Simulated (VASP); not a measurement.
# Quasi-harmonic expansion of SrO (Fm-3m), part 2 of 6

Aim: the thermal expansion and heat capacity of SrO from phonons at several volumes. The start is a cell from a database of measured crystal structures.

VASP 6.6.1; PBEsol; plane waves and PAW (Sr_sv, O).

So far. Step 2 (Relaxation): Little changed from the start: no atom moved by 0.005 Å and no cell edge by 0.1 %. Step 3 (Second relaxation): Little changed from the start: no atom moved by 0.005 Å and no cell edge by 0.1 %.

The database entry behind the starting cell differs from later determinations by our own check (about 0.5 % short), so it need not match the best structure at ambient conditions.

### Step 4. Static energy at fixed volume, volume scale 1

Each volume needs its static energy, with shape and atoms relaxed at that volume.

Contents of INCAR:

```
SYSTEM = SrO
PREC = Accurate
ENCUT = 520
EDIFF = 1E-08
NELM = 100
ISMEAR = 0
SIGMA = 0.05
LREAL = .FALSE.
ALGO = Normal
GGA = PS
NBANDS = 14
LORBIT = 11
LWAVE = .FALSE.
LCHARG = .FALSE.
KPAR = 12
IBRION = 2
NSW = 30
ISIF = 4
EDIFFG = -0.002
```

Contents of POSCAR:

```
SrO
1.0
    0.0000000000      2.5669428358      2.5669428358
    2.5669428358      0.0000000000      2.5669428358
    2.5669428358      2.5669428358      0.0000000000
Sr O
1 1
Direct
    0.5000000000      0.5000000000      0.5000000000
    0.0000000000      0.0000000000      0.0000000000
```

Contents of KPOINTS:

```
Automatic mesh
0
Gamma
11 11 11
0 0 0
```

Potentials, in the order of the species: Sr_sv and O (PBE family, release 64).

The run is started by

```bash
$ mpirun -np 12 vasp_std
```

What it wrote:

```text
[... set-up lines as in an earlier step ...]
 entering main loop
       N       E                     dE             d eps       ncg     rms          rms(c)
[... 12 cycles as in an earlier step ...]
DAV:  14    -0.126397151225E+02    0.25937E-06   -0.89442E-08  1940   0.263E-03    0.113E-03
DAV:  15    -0.126397151400E+02   -0.17487E-07   -0.38479E-09  1150   0.519E-04    0.345E-04
DAV:  16    -0.126397151288E+02    0.11240E-07   -0.11259E-09   838   0.320E-04    0.790E-05
DAV:  17    -0.126397151315E+02   -0.27312E-08   -0.45148E-10   814   0.140E-04
   1 F= -.12639715E+02 E0= -.12639715E+02  d E =-.126397E+02
 curvature:   0.00 expect dE= 0.000E+00 dE for cont linesearch  0.000E+00
 trial: gam= 0.00000 g(F)=  0.326E-59 g(S)=  0.427E-33 ort = 0.000E+00 (trialstep = 0.100E+01)
 search vector abs. value=  0.100E-09
 reached required accuracy - stopping structural energy minimisation
```

The job ended after 3.8 s (12 MPI ranks of AMD EPYC 9R45, shared host; peak memory 1.9 GiB).

OUTCAR, selected parts (step 4):

```text
The static configuration has the point symmetry O_h .

 Found     56 irreducible k-points:

   NELECT =      16.0000    total number of electrons

 E-fermi :   1.7084

 k-point     1 :       0.0000    0.0000    0.0000
  band No.  band energies     occupation
    ...
      4     -12.3574      2.00000
      5     -12.3574      2.00000
      6       1.5110      2.00000
      7       1.5110      2.00000
      8       1.5110      2.00000
      9       5.3670      0.00000
     10       7.6826      0.00000
     11       7.6826      0.00000
     12       7.6826      0.00000
     13       9.8893      0.00000
    ...

 k-point     5 :       0.3636    0.0000    0.0000
  band No.  band energies     occupation
    ...
      4     -12.4277      2.00000
      5     -11.2942      2.00000
      6      -0.4310      2.00000
      7       0.5197      2.00000
      8       0.5197      2.00000
      9       7.7415      0.00000
     10       9.0273      0.00000
     11       9.7921      0.00000
     12       9.7921      0.00000
     13      12.5156      0.00000
    ...

  Total       -0.0000009     -0.0000009     -0.0000009     -0.0000000      0.0000000     -0.0000000
  in kB       -0.0000436     -0.0000436     -0.0000436     -0.0000000      0.0000000     -0.0000000
  external PRESSURE =      -0.0000436 kB  Pullay stress =       0.0000000 kB

  FREE ENERGIE OF THE ION-ELECTRON SYSTEM (eV)
  ---------------------------------------------------
  free  energy   TOTEN  =       -12.6397151315 eV

  energy  without entropy=      -12.6397151315  energy(sigma->0) =      -12.63971513

[... 16 parts as in an earlier step ...]
```

CONTCAR:

```
SrO
   1.00000000000000
     0.0000000000000000    2.5669428357999999    2.5669428357999999
     2.5669428357999999    0.0000000000000000    2.5669428357999999
     2.5669428357999999    2.5669428357999999    0.0000000000000000
  Sr              O
     1     1
Direct
     0.5000000000000000    0.5000000000000000    0.5000000000000000
     0.0000000000000000    0.0000000000000000    0.0000000000000000
```

Little changed from the start: no atom moved by 0.005 Å and no cell edge by 0.1 %.

This step gave:

| Property | Result |
| --- | --- |
| SCF cycles | 17 |
| pressure | -4.36e-6 GPa |

### Step 5. Force constants in the supercell, volume scale 1

System of this step: SrO. The cell holds 54 atoms: 27 Sr and 27 O. Its edges and angles: a = 10.891 Å, b = 10.891 Å, c = 10.891 Å, α = 60.0°, β = 60.0°, γ = 60.0°. It derives from SrO, repeated 3×3×3.

Small displacements in a supercell give the force constants. They are interpolated to a mesh of wave vectors without the zone centre, which gives the lowest and highest frequency on that mesh and the vibrational free energy at this volume. The dipole term, which lifts longitudinal modes in polar crystals, is left out.

Contents of INCAR:

```
SYSTEM = SrO
PREC = Accurate
ENCUT = 520
EDIFF = 1E-07
NELM = 100
ISMEAR = 0
SIGMA = 0.05
LREAL = .FALSE.
ALGO = Normal
GGA = PS
NBANDS = 264
LWAVE = .FALSE.
LCHARG = .FALSE.
KPAR = 4
IBRION = 6
NSW = 1
NFREE = 2
POTIM = 0.015
ISIF = 0
ADDGRID = .TRUE.
```

Contents of POSCAR:

```
SrO
1.0
    0.0000000000      7.7008285074      7.7008285074
    7.7008285074      0.0000000000      7.7008285074
    7.7008285074      7.7008285074      0.0000000000
Sr O
27 27
Direct
    0.1666666667      0.1666666667      0.1666666667
    0.1666666667      0.1666666667      0.5000000000
    0.1666666667      0.1666666667      0.8333333333
    0.1666666667      0.5000000000      0.1666666667
    0.1666666667      0.5000000000      0.5000000000
    0.1666666667      0.5000000000      0.8333333333
    0.1666666667      0.8333333333      0.1666666667
    0.1666666667      0.8333333333      0.5000000000
    0.1666666667      0.8333333333      0.8333333333
    0.5000000000      0.1666666667      0.1666666667
    0.5000000000      0.1666666667      0.5000000000
    0.5000000000      0.1666666667      0.8333333333
    0.5000000000      0.5000000000      0.1666666667
    0.5000000000      0.5000000000      0.5000000000
    0.5000000000      0.5000000000      0.8333333333
    0.5000000000      0.8333333333      0.1666666667
    0.5000000000      0.8333333333      0.5000000000
    0.5000000000      0.8333333333      0.8333333333
    0.8333333333      0.1666666667      0.1666666667
    0.8333333333      0.1666666667      0.5000000000
    0.8333333333      0.1666666667      0.8333333333
    0.8333333333      0.5000000000      0.1666666667
    0.8333333333      0.5000000000      0.5000000000
    0.8333333333      0.5000000000      0.8333333333
    0.8333333333      0.8333333333      0.1666666667
    0.8333333333      0.8333333333      0.5000000000
    0.8333333333      0.8333333333      0.8333333333
    0.0000000000      0.0000000000      0.0000000000
    0.0000000000      0.0000000000      0.3333333333
    0.0000000000      0.0000000000      0.6666666667
    0.0000000000      0.3333333333      0.0000000000
    0.0000000000      0.3333333333      0.3333333333
    0.0000000000      0.3333333333      0.6666666667
    0.0000000000      0.6666666667      0.0000000000
    0.0000000000      0.6666666667      0.3333333333
    0.0000000000      0.6666666667      0.6666666667
    0.3333333333      0.0000000000      0.0000000000
    0.3333333333      0.0000000000      0.3333333333
    0.3333333333      0.0000000000      0.6666666667
    0.3333333333      0.3333333333      0.0000000000
    0.3333333333      0.3333333333      0.3333333333
    0.3333333333      0.3333333333      0.6666666667
    0.3333333333      0.6666666667      0.0000000000
    0.3333333333      0.6666666667      0.3333333333
    0.3333333333      0.6666666667      0.6666666667
    0.6666666667      0.0000000000      0.0000000000
    0.6666666667      0.0000000000      0.3333333333
    0.6666666667      0.0000000000      0.6666666667
    0.6666666667      0.3333333333      0.0000000000
    0.6666666667      0.3333333333      0.3333333333
    0.6666666667      0.3333333333      0.6666666667
    0.6666666667      0.6666666667      0.0000000000
    0.6666666667      0.6666666667      0.3333333333
    0.6666666667      0.6666666667      0.6666666667
```

Contents of KPOINTS:

```
Automatic mesh
0
Gamma
2 2 2
0 0 0
```

The run is started by

```bash
$ mpirun -np 12 vasp_std
```

What it wrote:

```text
[banner, memory and clock lines left out]
running   12 mpi-ranks, on    1 nodes
 distrk:  each k-point on    3 cores,    4 groups
 distr:  one band on    1 cores,    3 groups

 POSCAR found type information on POSCAR SrO
 POSCAR found :  2 types and      54 ions
 [... a notice as in an earlier step ...]

|                                                                             |
|               ----> ADVICE to this user running VASP <----                  |
|                                                                             |
|     You have a (more or less) 'large supercell' and for larger cells it     |
|     might be more efficient to use real-space projection operators.         |
|     Therefore, try LREAL= Auto in the INCAR file.                           |
|     Mind: For very accurate calculation, you might also keep the            |
|     reciprocal projection scheme (i.e. LREAL=.FALSE.).                      |
|                                                                             |

 [... a notice as in an earlier step ...]

 LDA part: xc-table for (Slater+PW92), standard interpolation
 POSCAR, INCAR and KPOINTS ok, starting setup
 FFT: planning ... GRIDC
 FFT: planning ... GRID_SOFT
 FFT: planning ... GRID
 WAVECAR not read
 entering main loop
       N       E                     dE             d eps       ncg     rms          rms(c)
DAV:   1     0.315502016245E+04    0.31550E+04   -0.22544E+05  1584   0.158E+03
DAV:   2    -0.945372260082E+02   -0.32496E+04   -0.31139E+04  1908   0.382E+02
DAV:   3    -0.376235610371E+03   -0.28170E+03   -0.27982E+03  1971   0.101E+02
DAV:   4    -0.393664280994E+03   -0.17429E+02   -0.17382E+02  2340   0.206E+01
DAV:   5    -0.394596705739E+03   -0.93242E+00   -0.93211E+00  2157   0.424E+00    0.895E+01
DAV:   6    -0.343420953612E+03    0.51176E+02   -0.33592E+02  1893   0.283E+01    0.118E+02
DAV:   7    -0.344146587573E+03   -0.72563E+00   -0.26379E+01  1944   0.802E+00    0.922E+01
DAV:   8    -0.342760756552E+03    0.13858E+01   -0.30929E+01  1725   0.945E+00    0.326E+01
DAV:   9    -0.341304712808E+03    0.14560E+01   -0.58222E+00  1773   0.459E+00    0.123E+01
DAV:  10    -0.341360440940E+03   -0.55728E-01   -0.32717E-01  1935   0.975E-01    0.929E+00
DAV:  11    -0.341275856517E+03    0.84584E-01   -0.23671E-01  2115   0.920E-01    0.138E+00
DAV:  12    -0.341273793971E+03    0.20625E-02   -0.63686E-02  2106   0.371E-01    0.803E-01
DAV:  13    -0.341273842869E+03   -0.48898E-04   -0.20800E-03  2349   0.740E-02    0.307E-01
DAV:  14    -0.341273906701E+03   -0.63832E-04   -0.16076E-04  2070   0.213E-02    0.230E-01
DAV:  15    -0.341273895384E+03    0.11317E-04   -0.46202E-05  2097   0.138E-02    0.414E-02
DAV:  16    -0.341273893184E+03    0.22001E-05   -0.18683E-05  1980   0.737E-03    0.174E-02
DAV:  17    -0.341273892770E+03    0.41391E-06   -0.90980E-07  1797   0.163E-03    0.640E-03
DAV:  18    -0.341273892675E+03    0.94282E-07   -0.40408E-07  1323   0.117E-03
   1 F= -.34127389E+03 E0= -.34127389E+03  d E =-.107893E-21
 Found     2 degrees of freedom:
 Finite differences POTIM= 0.01500 DOF=   2
 bond charge predicted
       N       E                     dE             d eps       ncg     rms          rms(c)
DAV:   1    -0.341272468724E+03    0.14240E-02   -0.49610E-01  2343   0.120E+00    0.273E-01
DAV:   2    -0.341273025091E+03   -0.55637E-03   -0.10181E-02  2397   0.167E-01    0.187E-01
DAV:   3    -0.341273057492E+03   -0.32401E-04   -0.11422E-03  3234   0.426E-02    0.102E-01
DAV:   4    -0.341273055186E+03    0.23061E-05   -0.56226E-05  3018   0.179E-02    0.331E-02
DAV:   5    -0.341273056326E+03   -0.11398E-05   -0.14082E-05  2865   0.705E-03    0.758E-03
DAV:   6    -0.341273056637E+03   -0.31151E-06   -0.56628E-06  2631   0.416E-03    0.543E-03
DAV:   7    -0.341273056552E+03    0.85420E-07   -0.10360E-06  2496   0.225E-03    0.218E-03
DAV:   8    -0.341273056575E+03   -0.23399E-07   -0.16099E-07  1812   0.758E-04
   2 F= -.34127306E+03 E0= -.34127306E+03  d E =-.972796E-22
[...]
3 F= -.34127306E+03 E0= -.34127306E+03  d E =-.100452E-21
[...]
4 F= -.34127330E+03 E0= -.34127330E+03  d E =-.119120E-21
 Finite differences progress:
  Degree of freedom:   2/  2
  Displacement:        1/  2
  Total:               3/  4
 bond charge predicted
       N       E                     dE             d eps       ncg     rms          rms(c)
DAV:   1    -0.341269816569E+03    0.34795E-02   -0.47269E+00  2157   0.327E+00    0.565E-01
DAV:   2    -0.341274099164E+03   -0.42826E-02   -0.54627E-02  2433   0.324E-01    0.472E-01
DAV:   3    -0.341273634846E+03    0.46432E-03   -0.22009E-03  3117   0.845E-02    0.264E-01
DAV:   4    -0.341273265276E+03    0.36957E-03   -0.11407E-03  2649   0.988E-02    0.562E-02
DAV:   5    -0.341273299138E+03   -0.33863E-04   -0.40084E-04  2559   0.362E-02    0.355E-02
DAV:   6    -0.341273297753E+03    0.13849E-05   -0.31000E-05  2865   0.101E-02    0.218E-02
DAV:   7    -0.341273296014E+03    0.17395E-05   -0.69044E-06  2829   0.744E-03    0.602E-03
DAV:   8    -0.341273295952E+03    0.62137E-07   -0.26030E-06  2793   0.366E-03    0.342E-03
DAV:   9    -0.341273295953E+03   -0.17244E-08   -0.43887E-07  2073   0.138E-03
   5 F= -.34127330E+03 E0= -.34127330E+03  d E =-.894905E-22
 Finite differences progress:
  Degree of freedom:   2/  2
  Displacement:        2/  2
  Total:               4/  4
```

Run time: 15 min. Hardware: 12 MPI ranks; peak memory 17 GiB; 2.5 h of CPU time.

(Continued in part 3 of 6.)

[Lines on the potential files, build, host, timing and source positions are cut from VASP's logs without a mark.]

[Logs are printed without paths, hosts, clocks, repeated set-up lines and the standing remarks that a program may print on its own settings, such as how far it seeks lower states.]

[Hosts, paths, dates, database ids (printed as entryN), source tags and the programs' standing remarks are cut or masked in the printed files.]

[In band tables of VASP the shares of atoms and orbitals are scaled to a sum of 1 inside the atoms' spheres.]
